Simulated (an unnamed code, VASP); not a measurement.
# CrBr2: VASP beside the unnamed code

One calculation is typed for both programs; each brings its own data sets and cutoff. How far apart do they land?

Main program and level: unnamed code; plane waves, with VASP 6.6.1 beside it; single point at PBE, DFT+U.

## Step 1: The starting structure

It takes space group C2/m (No. 12, monoclinic). The conventional cell has a = 7.489 Å, b = 3.662 Å, c = 6.507 Å, α = 90.00°, β = 96.41°, γ = 90.00°. Cr has 6 Br at 2.55 to 3.20 Å nearest. Nearest to Br lie 3 Cr at 2.55 to 3.20 Å. Farther neighbours and most contacts between anions are not listed.

Structure file:

```xyz
6
Lattice="3.7447 -1.8311 0.0000 7.4893 3.6621 0.0000 -0.7268 0.0000 6.4659" Properties=species:S:1:pos:R:3 pbc="T T T"
Cr    0.0000    0.0000    0.0000
Cr    3.7447    1.8311    0.0000
Br    4.6669    0.0000    1.5080
Br    8.4116    1.8311    1.5080
Br    2.0956    0.0000    4.9579
Br    5.8403    1.8311    4.9579
```

## Step 2: VASP: single point, PBE, DFT+U

A single point gives forces, pressure and levels at one fixed geometry, so differences don't come from the geometry; what else differs is listed under the comparison.

Lines of VASP's logs that name or quote its potential files are left out.

The input, INCAR:

```
SYSTEM = CrBr2
PREC = Accurate
ENCUT = 350
EDIFF = 1E-06
NELM = 150
ISMEAR = -1
SIGMA = 0.05
LREAL = .FALSE.
ALGO = Normal
GGA = PE
NBANDS = 35
ISPIN = 2
MAGMOM = 3 -3 0 0 0 0
LDAU = .TRUE.
LDAUTYPE = 2
LDAUL = 2 -1
LDAUU = 3.5 0
LDAUJ = 0 0
LDAUPRINT = 1
LASPH = .TRUE.
LMAXMIX = 4
LORBIT = 11
LWAVE = .FALSE.
LCHARG = .FALSE.
KPAR = 4
AMIX = 0.2
BMIX = 1E-04
AMIX_MAG = 0.8
BMIX_MAG = 1E-04
```

The input, POSCAR:

```
CrBr2
1.0
    3.7446690000     -1.8310550000      0.0000000000
    7.4893380000      3.6621100000      0.0000000000
   -0.7268470000      0.0000000000      6.4659460000
Cr Br
2 4
Direct
    0.0000000000      0.0000000000      0.0000000000
    0.0000000000      0.5000000000      0.0000000000
    0.6457740000      0.3228870000      0.2332280000
    0.6457740000      0.8228870000      0.2332280000
    0.3542260000      0.1771130000      0.7667720000
    0.3542260000      0.6771130000      0.7667720000
```

The input, KPOINTS:

```
Automatic mesh
0
Gamma
10 5 6
0 0 0
```

PAW data sets: Cr_pv and Br (PBE family, release 64).

Launch:

```sh
$ mpirun -np 4 vasp_std
```

Numbers of over 12 decimals in the logs are rounded to 6 here.

Output:

```text
[banner, memory and clock lines left out]
running    4 mpi-ranks, on    1 nodes
 distrk:  each k-point on    1 cores,    4 groups
 distr:  one band on    1 cores,    1 groups

 POSCAR found type information on POSCAR CrBr
 POSCAR found :  2 types and       6 ions
 LDA part: xc-table for (Slater+PW92), standard interpolation
|                                                                             |
|           W    W    AA    RRRRR   N    N  II  N    N   GGGG   !!!           |
|           W    W   A  A   R    R  NN   N  II  NN   N  G    G  !!!           |
|           W    W  A    A  R    R  N N  N  II  N N  N  G       !!!           |
|           W WW W  AAAAAA  RRRRR   N  N N  II  N  N N  G  GGG   !            |
|           WW  WW  A    A  R   R   N   NN  II  N   NN  G    G                |
|           W    W  A    A  R    R  N    N  II  N    N   GGGG   !!!           |
|                                                                             |
|     Your reciprocal lattice and k-lattice belong to different lattice       |
|     classes:                                                                |
|                                                                             |
|        The reciprocal lattice is triclinic,                                 |
|        whereas your k-lattice is base-centered monoclinic.                  |
|                                                                             |
|     Results are often still useful ...                                      |
|                                                                             |

 POSCAR, INCAR and KPOINTS ok, starting setup
 FFT: planning ... GRIDC
 FFT: planning ... GRID_SOFT
 FFT: planning ... GRID
 WAVECAR not read
 entering main loop
       N       E                     dE             d eps       ncg     rms          rms(c)
DAV:   1     0.384808423960E+03    0.38481E+03   -0.21293E+04 25232   0.988E+02
DAV:   2     0.996377081036E+01   -0.37484E+03   -0.36142E+03 25219   0.291E+02
DAV:   3    -0.229476360547E+02   -0.32911E+02   -0.32538E+02 24755   0.871E+01
DAV:   4    -0.236918542354E+02   -0.74422E+00   -0.74215E+00 26391   0.135E+01
DAV:   5    -0.237148790136E+02   -0.23025E-01   -0.23019E-01 32053   0.214E+00    0.134E+01
DAV:   6    -0.263193793016E+02   -0.26045E+01   -0.75900E+00 25418   0.159E+01    0.993E+00
DAV:   7    -0.267824135590E+02   -0.46303E+00   -0.96119E-01 24521   0.523E+00    0.697E+00
DAV:   8    -0.268529796517E+02   -0.70566E-01   -0.19418E-01 26405   0.289E+00    0.422E+00
DAV:   9    -0.269151271790E+02   -0.62148E-01   -0.78202E-02 28806   0.208E+00    0.175E+00
DAV:  10    -0.269352518184E+02   -0.20125E-01   -0.24399E-02 27068   0.106E+00    0.874E-01
DAV:  11    -0.269351760188E+02    0.75800E-04   -0.58878E-03 26687   0.336E-01    0.525E-01
DAV:  12    -0.269355911591E+02   -0.41514E-03   -0.24047E-03 26329   0.249E-01    0.218E-01
DAV:  13    -0.269355136469E+02    0.77512E-04   -0.36264E-04 25582   0.140E-01    0.909E-02
DAV:  14    -0.269355461384E+02   -0.32491E-04   -0.79761E-05 25770   0.567E-02    0.251E-02
DAV:  15    -0.269355442923E+02    0.18461E-05   -0.29951E-05 24689   0.239E-02    0.140E-02
DAV:  16    -0.269355459356E+02   -0.16433E-05   -0.49771E-06 24663   0.149E-02    0.565E-03
DAV:  17    -0.269355462923E+02   -0.35671E-06   -0.49361E-07 13232   0.474E-03
   1 F= -.26935546E+02 E0= -.26935546E+02  d E =-.646353E-10  mag=     0.0000
```

From OUTCAR (step 2):

```text
ion  position               nearest neighbor table
   1  0.000  0.000  0.000-   4 2.55   3 2.55   6 2.55   5 2.55
   2  0.000  0.500  0.000-   3 2.55   4 2.55   5 2.55   6 2.55
   3  0.646  0.323  0.233-   1 2.55   2 2.55
   4  0.646  0.823  0.233-   2 2.55   1 2.55
   5  0.354  0.177  0.767-   1 2.55   2 2.55
   6  0.354  0.677  0.767-   2 2.55   1 2.55

  LATTYP: Found a triclinic cell.
 ALAT       =     6.6481130884
 B/A-ratio  =     2.7822001106
 C/A-ratio  =     1.4736493358
 COS(alpha) =     0.0023190299
 COS(beta)  =     0.5759326718
 COS(gamma) =     0.8054674296

 Subroutine GETGRP returns: Found  2 space group operations
 (whereof  2 operations were pure point group operations)

The static configuration has the point symmetry S_2 .

 Found    152 irreducible k-points:

   k-points           NKPTS =    152   k-points in BZ     NKDIM =    152   number of bands    NBANDS=     35

   dimension x,y,z NGX =    28 NGY =   54 NGZ =   40
   dimension x,y,z NGXF=    56 NGYF=  108 NGZF=   80

   ENCUT  =  350.0 eV  25.72 Ry    5.07 a.u.   6.36 12.72  9.93*2*pi/ulx,y,z

   NELECT =      52.0000    total number of electrons

 k-points in reciprocal lattice and weights: Automatic mesh
   0.00000000  0.00000000  0.00000000       0.003
   0.10000000 -0.00000000  0.00000000       0.007
   0.20000000 -0.00000000  0.00000000       0.007
   0.30000000 -0.00000000  0.00000000       0.007
   0.40000000 -0.00000000  0.00000000       0.007
   0.50000000  0.00000000  0.00000000       0.003
  -0.00000000  0.20000000  0.00000000       0.007
   0.10000000  0.20000000  0.00000000       0.007
   0.20000000  0.20000000  0.00000000       0.007
[...]
o =  0.9201  v =  0.0000  0.0000  0.0000  0.0000  0.0000  0.0318 -0.0183 -0.8567 -0.4291 -0.2838      0.0000  0.0000  0.0000  0.0000  0.0000  0.0000  0.0000  0.0000  0.0000  0.0000
  o =  0.9205  v =  0.0000  0.0000  0.0000  0.0000  0.0000 -0.1691  0.1002  0.0882  0.3972 -0.8921      0.0000  0.0000  0.0000  0.0000  0.0000  0.0000  0.0000  0.0000  0.0000  0.0000

 average (electrostatic) potential at core
       1 -73.8233       2 -73.8233       3 -63.9178       4 -63.9178       5 -63.9178
       6 -63.9178

 E-fermi :   2.0839

 spin component 1
 k-point     1 :       0.0000    0.0000    0.0000
  band No.  band energies     occupation
    ...
     22      -0.2020      1.00000
     23      -0.1979      1.00000
     24      -0.1127      1.00000
     25       0.1616      1.00000
     26       0.8685      1.00000
     27       3.6194      0.00000
     28       4.5504      0.00000
     29       5.2960      0.00000
     30       5.5321      0.00000
     31       5.7777      0.00000
    ...

 k-point     2 :       0.1000   -0.0000    0.0000
  band No.  band energies     occupation
    ...
     22      -0.2579      1.00000
     23      -0.1493      1.00000
     24       0.0423      1.00000
     25       0.1706      1.00000
     26       0.8026      1.00000
     27       3.4847      0.00000
     28       4.9202      0.00000
     29       5.4191      0.00000
     30       5.5231      0.00000
     31       5.6861      0.00000
    ...

 k-point     3 :       0.2000   -0.0000    0.0000
  band No.  band energies     occupation
    ...
     22      -0.3648      1.00000
     23      -0.1471      1.00000
     24       0.1158      1.00000
     25       0.2346      1.00000
     26       0.7097      1.00000
     27       3.3126      0.00000
     28       5.3604      0.00000
     29       5.6160      0.00000
     30       5.6655      0.00000
     31       5.7501      0.00000
    ...

 k-point     4 :       0.3000   -0.0000    0.0000
  band No.  band energies     occupation
    ...
     22      -0.6246      1.00000
     23      -0.1469      1.00000
     24       0.0858      1.00000
     25       0.1612      1.00000
     26       0.7630      1.00000
     27       3.3270      0.00000
     28       5.4516      0.00000
     29       5.5791      0.00000
     30       5.7088      0.00000
     31       5.9463      0.00000
    ...

 k-point     5 :       0.4000   -0.0000    0.0000
  band No.  band energies     occupation
    ...
     22      -0.8118      1.00000
     23      -0.2537      1.00000
     24      -0.0673      1.00000
     25       0.1341      1.00000
     26       0.8283      1.00000
     27       3.5217      0.00000
     28       5.2602      0.00000
     29       5.6011      0.00000
     30       5.6738      0.00000
     31       6.1129      0.00000
    ...

 k-point     6 :       0.5000    0.0000    0.0000
  band No.  band energies     occupation
    ...
     22      -0.6881      1.00000
     23      -0.4225      1.00000
     24      -0.1628      1.00000
     25       0.1311      1.00000
     26       0.8412      1.00000
     27       3.6542      0.00000
     28       5.0666      0.00000
     29       5.5596      0.00000
     30       5.7771      0.00000
     31       6.2485      0.00000
    ...

  Total        0.3857549      1.8449989      1.7543504     -0.0650992     -0.0220933      1.0834511
  in kB        3.4850992     16.6686262     15.8496626     -0.5881383     -0.1996021      9.7884294
  external PRESSURE =      12.0011293 kB  Pullay stress =       0.0000000 kB

  energy-cutoff  :      350.00
  volume of cell :      177.34
      direct lattice vectors                 reciprocal lattice vectors
     3.744669000 -1.831055000  0.000000000     0.133523150 -0.273066620  0.015009544
     7.489338000  3.662110000  0.000000000     0.066761575  0.136533310  0.007504772
    -0.726847000  0.000000000  6.465946000     0.000000000  0.000000000  0.154656411

 POSITION                                       TOTAL-FORCE (eV/Angst)
 -----------------------------------------------------------------------------------
      0.00000      0.00000      0.00000        -0.000000      0.000000      0.000000
      3.74467      1.83106      0.00000        -0.000000      0.000000      0.000000
      4.66690      0.00000      1.50804         0.171472     -0.003401      0.211261
      8.41157      1.83106      1.50804         0.171472     -0.003401      0.211261
      2.09559      0.00000      4.95791        -0.171472      0.003401     -0.211261
      5.84026      1.83106      4.95791        -0.171472      0.003401     -0.211261
 -----------------------------------------------------------------------------------
    total drift:                                0.000000      0.000000     -0.000000

  FREE ENERGIE OF THE ION-ELECTRON SYSTEM (eV)
  ---------------------------------------------------
  free  energy   TOTEN  =       -26.9355462923 eV

  energy  without entropy=      -26.9355462922  energy(sigma->0) =      -26.93554629

 total charge
# of ion       s       p       d       tot
------------------------------------------
    1        0.217   6.152   4.094  10.463
    2        0.217   6.152   4.094  10.463
    3        1.610   3.268   0.018   4.896
    4        1.610   3.268   0.018   4.896
    5        1.610   3.268   0.018   4.896
    6        1.610   3.268   0.018   4.896
--------------------------------------------------
tot          6.873  25.377   8.258  40.509

 magnetization (x)
# of ion       s       p       d       tot
------------------------------------------
    1        0.056   0.024   3.706   3.786
    2       -0.056  -0.024  -3.706  -3.786
    3       -0.002  -0.009  -0.001  -0.011
    4        0.002   0.009   0.001   0.011
    5        0.002   0.009   0.001   0.011
    6       -0.002  -0.009  -0.001  -0.011
--------------------------------------------------
tot          0.000   0.000   0.000   0.000

[... 1 further part left out ...]
```

The run ends at a pressure of 1.20 GPa, with forces up to 0.27 eV/Å.

(Continued in part 2 of 2.)

[Lines on the potential files, build, host, timing and source positions are cut from VASP's logs without a mark.]

[Logs are printed without paths, hosts, clocks, repeated set-up lines and the standing remarks that a program may print on its own settings, such as how far it seeks lower states.]

[Hosts, paths, dates, database ids (printed as entryN), source tags and the programs' standing remarks are cut or masked in the printed files.]
